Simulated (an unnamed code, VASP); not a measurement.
# VS2: VASP beside the unnamed code

Aim: how closely do two programs agree when they are given the same cell, functional and k mesh? Of the first pair: The structure shown is the start of the unnamed-code relaxation below; VASP solves that cell, so the two are compared at the walk's first step.

Main program and level: unnamed code; plane waves, with VASP 6.6.1 beside it; PBE.

## (1) The starting structure

The cell holds 3 atoms: 1 V and 2 S. Its edges and angles: a = 3.125 Å, b = 3.125 Å, c = 29.513 Å, α = 90.0°, β = 90.0°, γ = 120.0°. Vacuum lies along c. The height across the vacuum is the one that the program set for its solve, not the one typed.

## (2) the unnamed code: relaxation, PBE

The unnamed code runs on its default PAW (the set named soft_2) files.

The two programs are compared at the cell with which this relaxation starts, whose forces are those of its first step.

input.yaml

```yaml
crystal:
  lattice:
    - [3.1245038186, 0.0, 0.0]
    - [-1.5622519093, 2.7058996812, 0.0]
    - [0.0, 0.0, 19.067]
  atoms:
    - { symbol: V, position: [0.3333333333, 0.6666666667, 0.5], spin: 2.0 }
    - { symbol: S, position: [0.0, 0.0, 0.57490141] }
    - { symbol: S, position: [0.6666666667, 0.3333333333, 0.42509859] }
  periodic: [true, true, false]
magnetization:
  spin_polarized: true
kpoints:
  mp_grid: { grid: [8, 8, 1] }
scf:
  occupations: { method: fermi_dirac, width: 0.05 }
hamiltonian:
  xc: pbe
output:
  forces: true
  stress: true
relax:
  f_tol: 0.02
  max_steps: 50
  cell: {}
```

Run with:

```console
dft run input.yaml --threads 1 --pin off --max-ram 4096MiB --backend cpu --events-out ev --progress --plain --runs-dir out
```

Numbers of over 12 decimals in the logs are rounded to 6 here.

What it wrote:

```text
Warning: crystal.periodic: the lattice vector that does not repeat stood 0.000° off the slab's normal, 19.067 Å along it as the deck builds it. The run solves the slab on a vector along the normal, 29.513 Å long, with every atom where it was (on the deck's vector they left 16.21 Å outside them, and the widest stretch free of ions among them is 1.43 Å). A fractional position that the run reports is one of the run's ce [...]
crystal.periodic: the lattice vector that does not repeat stood 0.000° off the slab's normal, 19.067 Å along it as the deck builds it. The run solves the slab on a vector along the normal, 29.513 Å long, with every atom where it was (on the deck's vector they left 16.21 Å outside them, and the widest stretch free of ions among them is 1.43 Å). A fractional position that the run reports is one of the run's cell, which [...]
Engine: dft, aarch64-unknown-linux-gnu
Pseudopotentials: kind: paw
Pseudopotential: V, paw, valence charge 13, recommended cutoff 420 eV (normal), V.paw
Pseudopotential: S, paw, valence charge 6, recommended cutoff 420 eV (normal), S.paw
Functional definition: PBE
  parameter kappa = 0.804
  parameter beta = 0.066725
  exchange = pbe_x(kappa = kappa, mu = beta*pi^2/3)
  correlation = pbe_c(beta = beta)
Crystal: 3 atoms, lattice volume = 249.517 Å³
Basis set: ecut = 420 eV, 4827 PW (Γ), exchange–correlation on 48×48×400 points (8 copies of the dense FFT grid, shifted against one another)
Bands: 18, of which v1, the nominal top of the filled ones, is band 13 counted from 1 (12 counted from 0)
Symmetry: 12 space group operations
Space group: P-3m1 (ITA 164), of the structure as read, at distance tolerance 6.3e-5 Å
Magnetic group: BNS 164.85 (UNI 1315), of the structure as read, at distance tolerance 6.3e-5 Å
k-points: 10 of 64
Non-local potential: V, projectors of the file, l = 0: 3, l = 1: 2, l = 2: 3, l = 3: 1
Non-local potential: S, projectors of the file, l = 0: 2, l = 1: 2, l = 2: 2
PAW form: soft (Blöchl's): semilocal exchange-correlation on the pseudo side does not see the compensation charge
PAW one-centre angular grid: V, 590 points (default); XC on 64 Gauss nodes
PAW one-centre angular grid: S, 110 points (default); XC on 64 Gauss nodes
Initial density: superposition of atomic densities (neutral atoms: chi_scale 0, normalization atom)
Starting moments: Σ|m| = 2 μB on 1 of 3 sites
Initial wavefunctions: pseudopotential atomic-orbital guess
Functional: x = pbe(κ = 0.804, μ = 0.219515), c = pbe(β = 0.066725)
SCF iter   1: F=—  HF=-4719.634222 eV  |F-HF|=—  |Δ(HF+E_count)|=         —  Δρ=2.67e-2 (↑2.67e-2 ↓1.32e-2)  dr2=2.82e0  dr2_m=4.54e-1  M=0.996 μB ∫|m|=1.484 μB  β_m=0.30  ethr=3.10e-3  ⟨swp⟩=17.4  Hψ=3833  notcnv=0
Mixer restart at iter 1: flushing history
[...]
SCF iter   7: F=—  HF=-4719.150184 eV  |F-HF|=—  |Δ(HF+E_count)|=   8.17e-7  Δρ=1.10e-5 (↑1.10e-5 ↓3.92e-6)  dr2=7.20e-7  dr2_m=4.71e-8  M=0.615 μB ∫|m|=0.759 μB  β_m=0.78  ethr=8.01e-9  ⟨swp⟩=2.8  Hψ=628  notcnv=0
SCF iter   8: F=—  HF=-4719.150184 eV  |F-HF|=—  |Δ(HF+E_count)|=   1.52e-7  Δρ=3.29e-6 (↑3.29e-6 ↓1.65e-6)  dr2=9.41e-8  dr2_m=2.87e-9  M=0.615 μB ∫|m|=0.759 μB  β_m=0.81  ethr=2.88e-9  ⟨swp⟩=3.0  Hψ=652  notcnv=0
SCF iter   9: F=-4719.150184 eV  HF=-4719.150184 eV  |F-HF|=3.32e-8  |Δ(HF+E_count)|=   2.70e-8  Δρ=1.54e-6 (↑1.54e-6 ↓1.19e-6)  dr2=3.59e-8  dr2_m=1.91e-10  M=0.615 μB ∫|m|=0.759 μB  ethr=3.76e-10  ⟨swp⟩=3.3  Hψ=1486  notcnv=0
SCF 3 converged in 9 iterations: F = -4719.150184 eV  dr2 = 3.59e-8
relax step   3: F+E_penalty+E_count = -4719.15018430 eV  Δ(F+E_penalty+E_count) = -9.719e-3 eV  max|allowed force component| = 1.643e-2 eV/Å  Δτ_max = 0.0020 Å  P = +0.203 N/m  Ω = 259.075 Å³  energy of the carried Pulay correction = -3.685e-4 eV  fix = [c, alpha, beta]  reactions: c +0.000 N/m  (9 SCF iters, dr2 threshold 3.00e-7 eV, accepted)
[...]
relax step   4: F+E_penalty+E_count = -4719.15031823 eV  Δ(F+E_penalty+E_count) = -1.339e-4 eV  max|allowed force component| = 6.074e-4 eV/Å  Δτ_max = 0.0007 Å  P = +0.009 N/m  Ω = 259.854 Å³  energy of the carried Pulay correction = -3.979e-4 eV  fix = [c, alpha, beta]  reactions: c +0.000 N/m  (8 SCF iters, dr2 threshold 6.26e-8 eV, accepted)
[...]
relax step   5: F+E_penalty+E_count = -4719.15071030 eV  Δ(F+E_penalty+E_count) = -3.921e-4 eV  max|allowed force component| = 3.696e-4 eV/Å  Δτ_max = 0.0000 Å  P = +0.011 N/m  Ω = 259.854 Å³  fix = [c, alpha, beta]  reactions: c +0.000 N/m  stress off target by 1.14e-2 N/m on what of the cell is left free  SCF on the basis re-selected at this cell (its energy is not comparable with the rows above)  (10 SCF iters)
basis re-selected at this cell: Δ(F+E_penalty+E_count) = -3.921e-4 eV, ΔP = +0.003 N/m vs the last step (what re-selecting the basis moved, of the pressure what is left beyond the Pulay correction that the steps carried, after the strain that the cell walked since its last selection, with what the two solves' SCF thresholds leave and, on support functions, any second-order correction that the steps lacked; it is no m [...]
SCF converged after 10 iterations
Magnetization: 0.6157 μB (12.8079 up, 12.1921 down)
Absolute magnetization: 0.7624 μB (∫|ρ↑−ρ↓|, with the PAW one-centre terms)
Spin contamination: 0.0159 ħ² per cell (⟨S²⟩ above its minimum at these occupations)
Per-site moments (μB) at R_I (Å): [(0.539080, 0.971362), (-0.019975, 0.971362), (-0.019975, 0.971362)]
Free energy (F): -4719.150710 eV
Harris-Foulkes:  -4719.150710 eV  (|F-HF|=1.73e-11)
Internal energy: -4719.145510 eV  (E = F + TS)
E sigma→0 (E₀):  -4719.148110 eV
Entropy (-TS):   -0.005201 eV (-1.734 meV/atom)
Fermi energy:    -5.489776 eV
--- Per-component energies (eV) ---
  E_band       = -589.868961
  E_kinetic    = 549.128403
  E_local      = -40459.373447  (includes V_loc(G=0)·N_el)
  E_nonlocal   = 10.030438
  E_hartree    = 19928.292944
  E_xc         = -324.685162
  E_vxc        = -340.254608  (∫ρ·V_xc dr)
  E_paw        = -2312.314874  (= ΣΔE_a)
  E_vpaw       = -205.985671  (= ΣTr[D̂ρ^β])
  E_aug_tail   = 0.000264  (compensation charges beyond the density's cutoff)
  E_ewald      = 17889.775924
  E_smearing   = -0.005201  (= −TS)
  E_closure    = 0.000000  (closes the sum)
  Σ components = -4719.150710   (vs F -4719.150710, Δ=0.00e0)
--- Forces (eV/Å), atoms counted from 1 ---
  atom   1  V      0.00000000     0.00000000     0.00000000
  atom   2  S      0.00000000     0.00000000     0.00036964
  atom   3  S      0.00000000    -0.00000000    -0.00036964
  max |Σ_I F_I| component: 5.42e-20 eV/Å
--- 2D stress c σ (N/m, compression-positive) ---
        0.011372       0.000000       0.000000
        0.000000       0.011372       0.000000
        0.000000       0.000000       0.000000
  P = ½ c Tr σ = 0.0114 N/m
--- Relaxed structure (4 steps of the walk, 4 accepted, 1 SCFs on fresh bases) ---
  F+E_penalty+E_count = -4719.15071030 eV   max|allowed force component| = 3.696e-4 eV/Å   (the final SCF, on the basis selected at the relaxed cell)
  cell:  # Å, volume = 259.8538 Å³
    - [3.188568, 0.0, 0.0]
    - [-1.594284, 2.761381, 0.0]
    - [0.0, 0.0, 29.51258073788]
  atoms:
    - { symbol: V, position: [0.333333, 0.666667, 0.323032] }
    - { symbol: S, position: [0, 0, 0.372787] }
    - { symbol: S, position: [0.666667, 0.333333, 0.273277] }
```

Run time: 35 s. Hardware: 1 thread of Arm Neoverse V1, shared host; peak memory 0.52 GiB.

In the SCF lines HF is the Harris–Foulkes energy and dr2 the Hartree energy of the density residual, in eV; the loop may stop once dr2 is under the threshold and the program's other checks hold. Hψ counts applications of the Hamiltonian.

## (3) VASP: single point, PBE, start cell, pair 1

The same cell, functional, mesh and smearing now go to VASP, with its own data sets.

Lines of VASP's logs that name or quote its potential files are left out.

INCAR

```
SYSTEM = VS2
PREC = Accurate
ENCUT = 400
EDIFF = 1E-06
NELM = 200
ISMEAR = -1
SIGMA = 0.05
LREAL = .FALSE.
ALGO = Normal
GGA = PE
NBANDS = 21
ISPIN = 2
MAGMOM = 0.54 -0.02 -0.02
LASPH = .TRUE.
LMAXMIX = 4
LORBIT = 11
LWAVE = .FALSE.
LCHARG = .FALSE.
ISIF = 2
LDIPOL = .TRUE.
IDIPOL = 3
DIPOL = 0.5 0.5 0.323
LVHAR = .TRUE.
GGA_COMPAT = .FALSE.
NELMDL = -8
```

POSCAR

```
VS2
1.0
    3.1245040000      0.0000000000      0.0000000000
   -1.5622520000      2.7059000000      0.0000000000
    0.0000000000      0.0000000000     29.5125810000
V S
1 2
Direct
    0.3333332717      0.6666665435      0.3230317267
    0.0000000000      0.0000000000      0.3714227841
    0.6666667283      0.3333334565      0.2746406693
```

KPOINTS

```
Automatic mesh
0
Gamma
8 8 1
0 0 0
```

PAW data sets: V_sv and S (PBE family, release 64).

Run with:

```console
mpirun -np 1 vasp_std
```

What it wrote:

```text
[banner, memory and clock lines left out]
running    1 mpi-ranks, on    1 nodes
 distrk:  each k-point on    1 cores,    1 groups
 distr:  one band on    1 cores,    1 groups

 POSCAR found type information on POSCAR V S
 POSCAR found :  2 types and       3 ions
 LDA part: xc-table for (Slater+PW92), standard interpolation
 POSCAR, INCAR and KPOINTS ok, starting setup
 FFT: planning ... GRIDC
 FFT: planning ... GRID_SOFT
 FFT: planning ... GRID
 WAVECAR not read
 entering main loop
       N       E                     dE             d eps       ncg     rms          rms(c)
DAV:   1     0.142707132194E+03    0.14271E+03   -0.11381E+04  1136   0.720E+02
DAV:   2    -0.102292805837E+02   -0.15294E+03   -0.14996E+03  1110   0.214E+02
DAV:   3    -0.228058169753E+02   -0.12577E+02   -0.12416E+02   983   0.545E+01
DAV:   4    -0.231135080161E+02   -0.30769E+00   -0.30719E+00  1109   0.956E+00
DAV:   5    -0.231193864755E+02   -0.58785E-02   -0.58777E-02  1128   0.133E+00
DAV:   6    -0.231195645434E+02   -0.17807E-03   -0.17806E-03  1143   0.212E-01
DAV:   7    -0.231195717262E+02   -0.71829E-05   -0.71828E-05  1151   0.374E-02
DAV:   8    -0.231195720954E+02   -0.36920E-06   -0.36898E-06   976   0.764E-03    0.273E+01
DAV:   9    -0.239758601113E+02   -0.85629E+00   -0.65183E+01   885   0.504E+01    0.226E+01
DAV:  10    -0.229574025185E+02    0.10185E+01   -0.11904E+02  1099   0.707E+01    0.162E+01
DAV:  11    -0.203057446367E+02    0.26517E+01   -0.58222E+00   925   0.169E+01    0.730E+00
DAV:  12    -0.196837246307E+02    0.62202E+00   -0.19764E+00  1106   0.824E+00    0.241E+00
DAV:  13    -0.196624155168E+02    0.21309E-01   -0.19062E-01  1026   0.268E+00    0.119E+00
DAV:  14    -0.196857084614E+02   -0.23293E-01   -0.93076E-02  1061   0.175E+00    0.659E-01
[...]
DAV:  31    -0.197496165667E+02   -0.10517E-03   -0.31459E-06   773   0.115E-02    0.277E-03
DAV:  32    -0.197496939435E+02   -0.77377E-04   -0.69002E-07   767   0.614E-03    0.292E-03
DAV:  33    -0.197497354732E+02   -0.41530E-04   -0.28090E-07   732   0.240E-03    0.282E-03
DAV:  34    -0.197497466222E+02   -0.11149E-04   -0.11936E-07   689   0.132E-03    0.176E-03
DAV:  35    -0.197497477923E+02   -0.11701E-05   -0.33111E-08   650   0.925E-04    0.943E-04
DAV:  36    -0.197497497502E+02   -0.19579E-05   -0.20433E-08   631   0.716E-04    0.613E-04
DAV:  37    -0.197497511101E+02   -0.13599E-05   -0.34728E-08   632   0.112E-03    0.201E-04
DAV:  38    -0.197497516772E+02   -0.56712E-06   -0.71173E-09   623   0.397E-04
   1 F= -.19749752E+02 E0= -.19746795E+02  d E =-.591432E-02  mag=     0.5963
```

(Continued in part 2 of 2.)

[Lines on the potential files, build, host, timing and source positions are cut from VASP's logs without a mark.]

[Logs are printed without paths, hosts, clocks, repeated set-up lines and the standing remarks that a program may print on its own settings, such as how far it seeks lower states.]

[Hosts, paths, dates, database ids (printed as entryN), source tags and the programs' standing remarks are cut or masked in the printed files.]

[VASP runs that did not converge can be left out without a line of their own.]
